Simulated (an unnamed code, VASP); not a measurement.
# GeS in two plane-wave programs

Aim: how closely do two programs agree when they are given the same cell, functional and k mesh? Of the first pair: The cell is taken from a series of runs on this material, whose earlier steps may have relaxed, scaled, displaced or heated it; both programs get it as it stands.

Main program and level: unnamed code; plane waves, with VASP 6.6.1 beside it; LDA.

## (1) The starting structure

Symmetry: Cmcm, No. 63, orthorhombic system. The conventional cell has a = 3.781 Å, b = 10.417 Å, c = 3.762 Å, α = 90.00°, β = 90.00°, γ = 90.00°. Nearest to Ge lie 5 S at 2.37 to 2.67 Å. Nearest to S lie 5 Ge at 2.37 to 2.67 Å. Farther neighbours and most contacts between anions are not listed.

Structure file:

```cif
data_structure
_symmetry_space_group_name_H-M 'P 1'
_symmetry_Int_Tables_number 1
_cell_length_a 5.5408
_cell_length_b 5.5408
_cell_length_c 3.7621
_cell_angle_alpha 90.000
_cell_angle_beta 90.000
_cell_angle_gamma 140.105
_cell_volume 74.08
loop_
_atom_site_label
_atom_site_type_symbol
_atom_site_fract_x
_atom_site_fract_y
_atom_site_fract_z
_atom_site_occupancy
Ge1 Ge 0.87062 0.12938 0.75000 1
Ge2 Ge 0.12938 0.87062 0.25000 1
S3 S 0.64350 0.35650 0.75000 1
S4 S 0.35650 0.64350 0.25000 1
```

## (2) VASP: relaxation of cell and atoms, LDA, pair 1

The relaxed volume is the usual yardstick between codes: in a stiff, nearly cubic crystal its relative difference is about their pressure difference at one cell divided by the bulk modulus.

Lines of VASP's logs that name or quote its potential files are left out.

File INCAR:

```
SYSTEM = GeS
PREC = Accurate
ENCUT = 500
EDIFF = 1E-07
NELM = 120
ISMEAR = 0
SIGMA = 0.01
LREAL = .FALSE.
ALGO = Normal
GGA = CA
NBANDS = 26
LORBIT = 11
LWAVE = .FALSE.
LCHARG = .FALSE.
ISIF = 3
IBRION = 2
NSW = 80
EDIFFG = -0.005
LASPH = .TRUE.
GGA_COMPAT = .FALSE.
NELMIN = 4
KPAR = 2
```

File POSCAR:

```
GeS
1.0
    1.8902970000     -5.2083830000      0.0000000000
    1.8902970000      5.2083830000      0.0000000000
    0.0000000000      0.0000000000      3.7620700000
Ge S
2 2
Direct
    0.8706248177      0.1293751823      0.7500001329
    0.1293751823      0.8706248177      0.2500001329
    0.6434953036      0.3565046964      0.7500001329
    0.3565046964      0.6434953036      0.2500001329
```

File KPOINTS:

```
Automatic mesh
0
Gamma
10 10 10
0 0 0
```

The projector-augmented-wave data sets are Ge_d and S (LDA family, release 64).

On the command line:

```
$ mpirun -np 2 vasp_std
```

Numbers of over 12 decimals in the logs are rounded to 6 here.

Log:

```text
[banner, memory and clock lines left out]
running    2 mpi-ranks, on    1 nodes
 distrk:  each k-point on    1 cores,    2 groups
 distr:  one band on    1 cores,    1 groups

 POSCAR found type information on POSCAR GeS
 POSCAR found :  2 types and       4 ions
 LDA part: xc-table for (Slater(with rela. corr.)+CA(PZ))
 , standard interpolation
 POSCAR, INCAR and KPOINTS ok, starting setup
 FFT: planning ... GRIDC
 FFT: planning ... GRID_SOFT
 FFT: planning ... GRID
 WAVECAR not read
 entering main loop
       N       E                     dE             d eps       ncg     rms          rms(c)
DAV:   1     0.327014541702E+03    0.32701E+03   -0.19451E+04 11284   0.340E+03
DAV:   2     0.328607917233E+02   -0.29415E+03   -0.28659E+03  9832   0.682E+02
DAV:   3    -0.187717392651E+02   -0.51633E+02   -0.50624E+02 11816   0.172E+02
DAV:   4    -0.211589225917E+02   -0.23872E+01   -0.23757E+01 11578   0.398E+01
DAV:   5    -0.212147627040E+02   -0.55840E-01   -0.55781E-01 12098   0.675E+00    0.951E+00
DAV:   6    -0.208403975180E+02    0.37437E+00   -0.95746E-01 13082   0.624E+00    0.619E+00
DAV:   7    -0.208237289365E+02    0.16669E-01   -0.22263E-01 12632   0.247E+00    0.203E+00
DAV:   8    -0.208194577592E+02    0.42712E-02   -0.30953E-02 13156   0.147E+00    0.210E-01
DAV:   9    -0.208191873755E+02    0.27038E-03   -0.34708E-03 12400   0.470E-01    0.873E-02
DAV:  10    -0.208191748549E+02    0.12521E-04   -0.25292E-04 10906   0.100E-01    0.378E-02
DAV:  11    -0.208191756813E+02   -0.82635E-06   -0.31938E-05 13550   0.470E-02    0.222E-02
DAV:  12    -0.208191755786E+02    0.10271E-06   -0.35324E-06 10662   0.967E-03    0.459E-03
DAV:  13    -0.208191755711E+02    0.74306E-08   -0.70763E-07 10028   0.558E-03
   1 F= -.20819176E+02 E0= -.20819176E+02  d E =-.208192E+02
[...]
2 F= -.20819186E+02 E0= -.20819186E+02  d E =-.103383E-04
[...]
3 F= -.20819192E+02 E0= -.20819192E+02  d E =-.162757E-04
[...]
4 F= -.20819193E+02 E0= -.20819193E+02  d E =-.171246E-04
[...]
5 F= -.20819194E+02 E0= -.20819194E+02  d E =-.184940E-04
 curvature:  -1.32 expect dE=-0.202E-04 dE for cont linesearch -0.202E-06
 trial: gam= 0.83821 g(F)=  0.613E-05 g(S)=  0.912E-05 ort = 0.158E-05 (trialstep = 0.755E+00)
 search vector abs. value=  0.294E-04
 bond charge predicted
       N       E                     dE             d eps       ncg     rms          rms(c)
DAV:   1    -0.208192186414E+02   -0.24576E-04   -0.18309E-03 14368   0.366E-01    0.315E-02
DAV:   2    -0.208192073502E+02    0.11291E-04   -0.67490E-05 12530   0.784E-02    0.175E-02
DAV:   3    -0.208192015248E+02    0.58254E-05   -0.10742E-05 12944   0.396E-02    0.445E-03
DAV:   4    -0.208192011225E+02    0.40236E-06   -0.10035E-06 11102   0.825E-03    0.190E-03
DAV:   5    -0.208192010310E+02    0.91462E-07   -0.12535E-07  5912   0.320E-03
   6 F= -.20819201E+02 E0= -.20819201E+02  d E =-.696583E-05
 trial-energy change:   -0.000007  1 .order   -0.000006   -0.000013    0.000001
 step:   0.7095(harm=  0.6841)  dis= 0.00045  next Energy=   -20.819201 (dE=-0.701E-05)
 reached required accuracy - stopping structural energy minimisation
```

Parts of OUTCAR (step 2):

```text
ion  position               nearest neighbor table
   1  0.871  0.129  0.750-   3 2.37   4 2.67   4 2.67   4 2.67   4 2.67
   2  0.129  0.871  0.250-   4 2.37   3 2.67   3 2.67   3 2.67   3 2.67
   3  0.643  0.357  0.750-   1 2.37   2 2.67   2 2.67   2 2.67   2 2.67
   4  0.357  0.643  0.250-   2 2.37   1 2.67   1 2.67   1 2.67   1 2.67

  LATTYP: Found a base centered orthorhombic cell.
 ALAT       =     3.7805940000
 B/A-ratio  =     2.7553252214
 C/A-ratio  =     0.9951002409

 Subroutine GETGRP returns: Found  8 space group operations
 (whereof  4 operations were pure point group operations)

The static configuration has the point symmetry C_2h.
 The point group associated with its full space group is D_2h.

 Found    186 irreducible k-points:

   k-points           NKPTS =    186   k-points in BZ     NKDIM =    186   number of bands    NBANDS=     26

   dimension x,y,z NGX =    40 NGY =   40 NGZ =   28
   dimension x,y,z NGXF=    80 NGYF=   80 NGZF=   56

   ENCUT  =  500.0 eV  36.75 Ry    6.06 a.u.  10.10 10.10  6.86*2*pi/ulx,y,z

   NELECT =      40.0000    total number of electrons

 k-points in reciprocal lattice and weights: Automatic mesh
   0.00000000  0.00000000  0.00000000       0.001
   0.10000000  0.00000000  0.00000000       0.004
   0.20000000  0.00000000  0.00000000       0.004
   0.30000000  0.00000000  0.00000000       0.004
   0.40000000  0.00000000  0.00000000       0.004
   0.50000000  0.00000000  0.00000000       0.002
   0.10000000  0.10000000  0.00000000       0.002
   0.20000000  0.10000000  0.00000000       0.004
   0.30000000  0.10000000  0.00000000       0.004
[...]
-0.40000000  0.40000000  0.50000000       0.002
   0.50000000  0.50000000  0.50000000       0.001

 average (electrostatic) potential at core
       1 -74.0171       2 -74.0171       3 -86.0221       4 -86.0221

 E-fermi :   6.2549

 k-point     1 :       0.0000    0.0000    0.0000
  band No.  band energies     occupation
    ...
     16       1.7108      2.00000
     17       2.1227      2.00000
     18       3.2347      2.00000
     19       4.1057      2.00000
     20       5.4294      2.00000
     21       9.4621      0.00000
     22      10.6368      0.00000
     23      10.7226      0.00000
     24      11.3244      0.00000
     25      11.6844      0.00000
    ...

 k-point     2 :       0.1000    0.0000    0.0000
  band No.  band energies     occupation
    ...
     16       1.8107      2.00000
     17       2.3221      2.00000
     18       3.8538      2.00000
     19       4.1471      2.00000
     20       5.4046      2.00000
     21       9.6805      0.00000
     22       9.8460      0.00000
     23      10.6087      0.00000
     24      11.1856      0.00000
     25      11.2865      0.00000
    ...

 k-point     3 :       0.2000    0.0000    0.0000
  band No.  band energies     occupation
    ...
     16       2.1048      2.00000
     17       2.7922      2.00000
     18       4.2534      2.00000
     19       4.7590      2.00000
     20       5.3767      2.00000
     21       8.7067      0.00000
     22       9.3480      0.00000
     23      10.1221      0.00000
     24      10.2995      0.00000
     25      10.8816      0.00000
    ...

  Total       -0.0088116     -0.0088734     -0.0061175      0.0000000      0.0000000      0.0000000
  in kB       -0.1907080     -0.1920448     -0.1324005      0.0000000      0.0000000      0.0000000
  external PRESSURE =      -0.1717178 kB  Pullay stress =       0.0000000 kB

  energy-cutoff  :      500.00
  volume of cell :       74.03
      direct lattice vectors                 reciprocal lattice vectors
     1.890755615 -5.203965081 -0.000000000     0.264444541 -0.096080583  0.000000000
     1.890755615  5.203965081  0.000000000     0.264444541  0.096080583  0.000000000
     0.000000000  0.000000000  3.761804090     0.000000000 -0.000000000  0.265829899

 POSITION                                       TOTAL-FORCE (eV/Angst)
 -----------------------------------------------------------------------------------
      1.89076     -3.85839      2.82135         0.000000      0.000398      0.000000
      1.89076      3.85839      0.94045         0.000000     -0.000398      0.000000
      1.89076     -1.49189      2.82135         0.000000      0.000726      0.000000
      1.89076      1.49189      0.94045         0.000000     -0.000726      0.000000
 -----------------------------------------------------------------------------------
    total drift:                               -0.000000     -0.000000     -0.000536

  FREE ENERGIE OF THE ION-ELECTRON SYSTEM (eV)
  ---------------------------------------------------
  free  energy   TOTEN  =       -20.8192010310 eV

  energy  without entropy=      -20.8192010295  energy(sigma->0) =      -20.81920103

 reached required accuracy - stopping structural energy minimisation

 total charge
# of ion       s       p       d       tot
------------------------------------------
    1        1.335   0.781  10.051  12.167
    2        1.335   0.781  10.051  12.167
    3        1.357   2.325   0.000   3.682
    4        1.357   2.325   0.000   3.682
--------------------------------------------------
tot          5.384   6.212  20.103  31.699

[... 3 further parts left out ...]
```

## (3) the unnamed code: relaxation of cell and atoms, LDA, pair 1

The unnamed code runs on its default PAW (the set named soft_2) files.

The same cell, functional (in two slightly different forms), mesh and smearing now go to the unnamed code, which takes its cutoff from its data sets.

File input.yaml:

```yaml
crystal:
  lattice:
    - [1.8902973172, -5.2083828529, 0.0]
    - [1.8902973172, 5.2083828529, 0.0]
    - [0.0, 0.0, 3.762070012]
  atoms:
    - { symbol: Ge, position: [0.8706248252, 0.1293751748, 0.75] }
    - { symbol: Ge, position: [0.1293751748, 0.8706248252, 0.25] }
    - { symbol: S, position: [0.6434953379, 0.3565046621, 0.75] }
    - { symbol: S, position: [0.3565046621, 0.6434953379, 0.25] }
kpoints:
  mp_grid: { grid: [10, 10, 10] }
hamiltonian:
  xc: lda
scf:
  occupations: { method: gaussian, width: 0.01 }
output:
  forces: true
  stress: true
  eigenvalues: true
relax:
  adjacent_minimum: "off"
  f_tol: 0.005
  max_steps: 80
  cell: { stress_tol: 0.05 }
```

On the command line:

```
$ dft run input.yaml --threads 2 --pin off --max-ram 5120MiB --backend cpu --events-out ev --progress --plain --runs-dir out
```

Log:

```text
Engine: dft, x86_64-unknown-linux-gnu
Pseudopotentials: kind: paw
Pseudopotential: Ge, paw, valence charge 14, recommended cutoff 420 eV (normal), Ge.paw
Pseudopotential: S, paw, valence charge 6, recommended cutoff 420 eV (normal), S.paw
Functional definition: SPW92
  exchange = slater_x
  correlation = pw_c
Crystal: 4 atoms, lattice volume = 74.078 Å³
Basis set: ecut = 420 eV, 1443 PW (Γ)
Bands: 24, of which v1, the nominal top of the filled ones, is band 20 counted from 1 (19 counted from 0)
Symmetry: 8 space group operations
Space group: Cmcm (ITA 63), of the structure as read, at distance tolerance 4.2e-5 Å
k-points: 186 of 1000
Non-local potential: Ge, projectors of the file, l = 0: 2, l = 1: 2, l = 2: 3, l = 3: 1
Non-local potential: S, projectors of the file, l = 0: 2, l = 1: 2, l = 2: 2
PAW form: soft (Blöchl's): semilocal exchange-correlation on the pseudo side does not see the compensation charge
PAW frozen core: Ge, regenerated for the run's functional, and the local potential with it (the file was generated under x = pbe(κ = 0.804, μ = 0.219515), c = pbe(β = 0.066725))
PAW frozen core: S, regenerated for the run's functional, and the local potential with it (the file was generated under x = pbe(κ = 0.804, μ = 0.219515), c = pbe(β = 0.066725))
PAW one-centre angular grid: Ge, 590 points (default); XC on 64 Gauss nodes
PAW one-centre angular grid: S, 110 points (default); XC on 64 Gauss nodes
Initial density: superposition of atomic densities (neutral atoms: chi_scale 0, normalization atom), corrected by the library's trained network
Initial wavefunctions: pseudopotential atomic-orbital guess
Functional: x = slater, c = lda
SCF iter   1: F=—  HF=-10171.594041 eV  |F-HF|=—  |Δ(HF+E_count)|=         —  Δρ=5.75e-3  dr2=2.49e-2  ethr=1.77e-3  ⟨swp⟩=6.1  Hψ=20388  notcnv=0
preconditioner: auto → Resta (q_TF=auto, 2.462 Å⁻¹)  ε∞=3.2  [insulator: Δε(μ)=0.043 eV  Ē_g=18.362 eV  σ=0.010 eV  W_gap=1.00  n_scr=26 (ndim 8)  ℏωp=27.3 eV  f_vac=0.000  D(μ)=0.00/eV (n_scr^D=0)  ε∞_Penn≈3.2]
SCF iter   2: F=—  HF=-10171.585362 eV  |F-HF|=—  |Δ(HF+E_count)|=   8.68e-3  Δρ=2.78e-3  dr2=3.86e-3  ethr=6.23e-5  ⟨swp⟩=2.1  Hψ=6802  notcnv=0
SCF iter   3: F=—  HF=-10171.584149 eV  |F-HF|=—  |Δ(HF+E_count)|=   1.21e-3  Δρ=5.44e-4  dr2=1.51e-4  ethr=9.65e-6  ⟨swp⟩=3.0  Hψ=8875  notcnv=0
SCF iter   4: F=—  HF=-10171.584134 eV  |F-HF|=—  |Δ(HF+E_count)|=   1.53e-5  Δρ=1.81e-4  dr2=1.85e-5  ethr=3.78e-7  ⟨swp⟩=2.0  Hψ=8207  notcnv=0
SCF iter   5: F=—  HF=-10171.584116 eV  |F-HF|=—  |Δ(HF+E_count)|=   1.86e-5  Δρ=4.32e-5  dr2=1.21e-6  ethr=4.63e-8  ⟨swp⟩=2.0  Hψ=8184  notcnv=0
SCF iter   6: F=-10171.584116 eV  HF=-10171.584116 eV  |F-HF|=2.54e-8  |Δ(HF+E_count)|=   2.40e-8  Δρ=1.02e-5  dr2=9.09e-8  ethr=2.50e-10  ⟨swp⟩=3.2  Hψ=15706  notcnv=0
SCF 1 converged in 6 iterations: F = -10171.584116 eV  dr2 = 9.09e-8
  greatest PAW one-centre occupation: 0.999 electrons in one spin orbital (limit 2), on the Ge atom at site 1 (counted from 0), in its partial waves of l = 2
relax step   1: F+E_penalty+E_count = -10171.58411552 eV  Δ(F+E_penalty+E_count) = +0.000e0 eV  max|allowed force component| = 1.368e-3 eV/Å  Δτ_max = 0.0000 Å  P = +0.002 GPa  Ω = 74.078 Å³  (6 SCF iters, dr2 threshold 1.00e-7 eV, accepted)
Initial density: handed on by an earlier stage of this run
Initial wavefunctions: pseudopotential atomic-orbital guess (no wavefunctions were taken with the density)
iter 1 solved again at ethr=1.15e-7 eV; its pass at ethr=3.10e-3 eV (dr2=4.60e-5 eV) is discarded
SCF iter   1: F=—  HF=-10171.584116 eV  |F-HF|=—  |Δ(HF+E_count)|=         —  Δρ=1.00e-5  dr2=9.27e-8  ethr=1.15e-7  ⟨swp⟩=2.9  Hψ=30577  notcnv=0
preconditioner: auto → Resta (q_TF=auto, 2.462 Å⁻¹)  ε∞=3.2  [insulator: Δε(μ)=0.077 eV  Ē_g=18.367 eV  σ=0.010 eV  W_gap=1.00  n_scr=26 (ndim 8)  ℏωp=27.3 eV  f_vac=0.000  D(μ)=0.00/eV (n_scr^D=0)  ε∞_Penn≈3.2]
SCF iter   2: F=—  HF=-10171.584116 eV  |F-HF|=—  |Δ(HF+E_count)|=   1.73e-7  Δρ=5.84e-6  dr2=2.56e-8  ethr=2.32e-10  ⟨swp⟩=2.1  Hψ=8174  notcnv=0
SCF iter   3: F=—  HF=-10171.584116 eV  |F-HF|=—  |Δ(HF+E_count)|=   2.61e-9  Δρ=1.52e-6  dr2=2.02e-9  ethr=6.41e-11  ⟨swp⟩=2.0  Hψ=8184  notcnv=0
SCF iter   4: F=—  HF=-10171.584116 eV  |F-HF|=—  |Δ(HF+E_count)|=  2.53e-10  Δρ=4.43e-7  dr2=1.41e-10  ethr=5.06e-12  ⟨swp⟩=2.0  Hψ=8184  notcnv=0
SCF iter   5: F=-10171.584116 eV  HF=-10171.584116 eV  |F-HF|=5.46e-12  |Δ(HF+E_count)|=  1.04e-10  Δρ=1.71e-7  dr2=9.90e-12  ethr=1.00e-12  ⟨swp⟩=4.0  Hψ=15886  notcnv=0
SCF 2 converged in 5 iterations: F = -10171.584116 eV  dr2 = 9.90e-12
relax step   2: F+E_penalty+E_count = -10171.58411554 eV  Δ(F+E_penalty+E_count) = -2.106e-8 eV  max|allowed force component| = 1.341e-3 eV/Å  Δτ_max = 0.0000 Å  P = +0.002 GPa  Ω = 74.078 Å³  stress off target by 9.40e-3 GPa  SCF on the basis re-selected at this cell (its energy is not comparable with the rows above)  (5 SCF iters)
basis re-selected at this cell: Δ(F+E_penalty+E_count) = -2.106e-8 eV, ΔP = -0.000 GPa vs the last step (what re-selecting the basis moved, of the pressure what is left beyond the Pulay correction that the steps carried, after the strain that the cell walked since its last selection, with what the two solves' SCF thresholds leave and, on support functions, any second-order correction that the steps lacked; it is no m [...]
SCF converged after 5 iterations
Free energy (F): -10171.584116 eV
Harris-Foulkes:  -10171.584116 eV  (|F-HF|=5.46e-12)
Internal energy: -10171.584116 eV  (E = F + TS)
E sigma→0 (E₀):  -10171.584116 eV
Fermi energy:    9.038516 eV
--- Per-component energies (eV) ---
  E_band       = -260.675263
  E_kinetic    = 436.182572
  E_local      = -4905.480448  (includes V_loc(G=0)·N_el)
  E_nonlocal   = 893.275806
  E_hartree    = 2123.748782
  E_xc         = -344.044091
  E_vxc        = -306.826720  (∫ρ·V_xc dr)
  E_paw        = -5009.631960  (= ΣΔE_a)
  E_vpaw       = -625.324699  (= ΣTr[D̂ρ^β])
  E_aug_tail   = 0.000626  (compensation charges beyond the density's cutoff)
  E_ewald      = -3369.758450
  E_core_change = 4.123048  (= ΣΔE_core)
  E_smearing   = -0.000000  (= −TS)
  E_closure    = 0.000000  (closes the sum)
  Σ components = -10171.584116   (vs F -10171.584116, Δ=0.00e0)
--- Forces (eV/Å), atoms counted from 1 ---
  atom   1  Ge     0.00000000    -0.00005452     0.00000000
  atom   2  Ge     0.00000000     0.00005452     0.00000000
  atom   3  S      0.00000000     0.00134120     0.00000000
  atom   4  S      0.00000000    -0.00134120     0.00000000
  max |Σ_I F_I| component: 0.00e0 eV/Å
--- Stress (GPa, compression-positive) ---
       -0.004334       0.000000       0.000000
        0.000000       0.009397       0.000000
        0.000000       0.000000       0.001920
  P = ⅓ Tr σ = 0.0023 GPa (0.023 kbar)
--- Band table (eV; the first three rows and the last of 186) ---
  k-point 0: bands = [... 16 lower, 4.9234, 6.0421, 6.9023, 8.2269, 12.2455, 13.4277, 13.5082, 14.1168]
  k-point 1: bands = [... 16 lower, 5.0121, 6.1188, 7.0613, 8.1170, 12.4399, 12.8902, 13.3412, 13.8153]
  k-point 2: bands = [... 16 lower, 5.2726, 6.3334, 7.4436, 7.8198, 11.8187, 12.2336, 12.3853, 13.0768]
  k-point 185: bands = [... 16 lower, 6.7675, 6.7675, 7.8800, 7.8800, 10.8603, 10.8603, 10.9283, 10.9283]
--- Relaxed structure (1 steps of the walk, 1 accepted, 1 SCFs on fresh bases) ---
  F+E_penalty+E_count = -10171.58411554 eV   max|allowed force component| = 1.341e-3 eV/Å   (the final SCF, on the basis selected at the relaxed cell)
  cell:  # Å, volume = 74.0781 Å³
    - [1.8902973172, -5.2083828529, 0.0]
    - [1.8902973172, 5.2083828529, 0.0]
    - [0.0, 0.0, 3.762070012]
  atoms:
    - { symbol: Ge, position: [0.8706248252, 0.129375, 0.750000] }
    - { symbol: Ge, position: [0.129375, 0.8706248252, 0.25] }
    - { symbol: S, position: [0.643495, 0.356505, 0.750000] }
    - { symbol: S, position: [0.356505, 0.643495, 0.25] }
```

Elapsed: 6 s, on 2 threads of AMD EPYC 9R45 (Zen 5), shared host.

## (4) Differences

Known differences besides the potentials themselves: the two LDA forms differ slightly; the cutoff is 420 eV in the unnamed code and 500 eV in VASP; VASP's log shows a relativistic correction to its local exchange, the unnamed code's none; the unnamed code adds a Pulay correction to the stress that steers its cell, VASP none. Total energies have different zeros and are not compared.

The two programs side by side:

```csv
quantity,unnamed code,VASP,difference
volume (Å³),74.08,74.03,+0.07 %
"edge a after relaxation, in the typed setting (Å)",5.541,5.537,+0.07 %
"edge c after relaxation, in the typed setting (Å)",3.762,3.762,+0.01 %
```

[end of part 1 of 2]

[Lines on the potential files, build, host, timing and source positions are cut from VASP's logs without a mark.]

[Logs are printed without paths, hosts, clocks, repeated set-up lines and the standing remarks that a program may print on its own settings, such as how far it seeks lower states.]

[Hosts, paths, dates, database ids (printed as entryN), source tags and the programs' standing remarks are cut or masked in the printed files.]

[VASP runs that did not converge can be left out without a line of their own.]
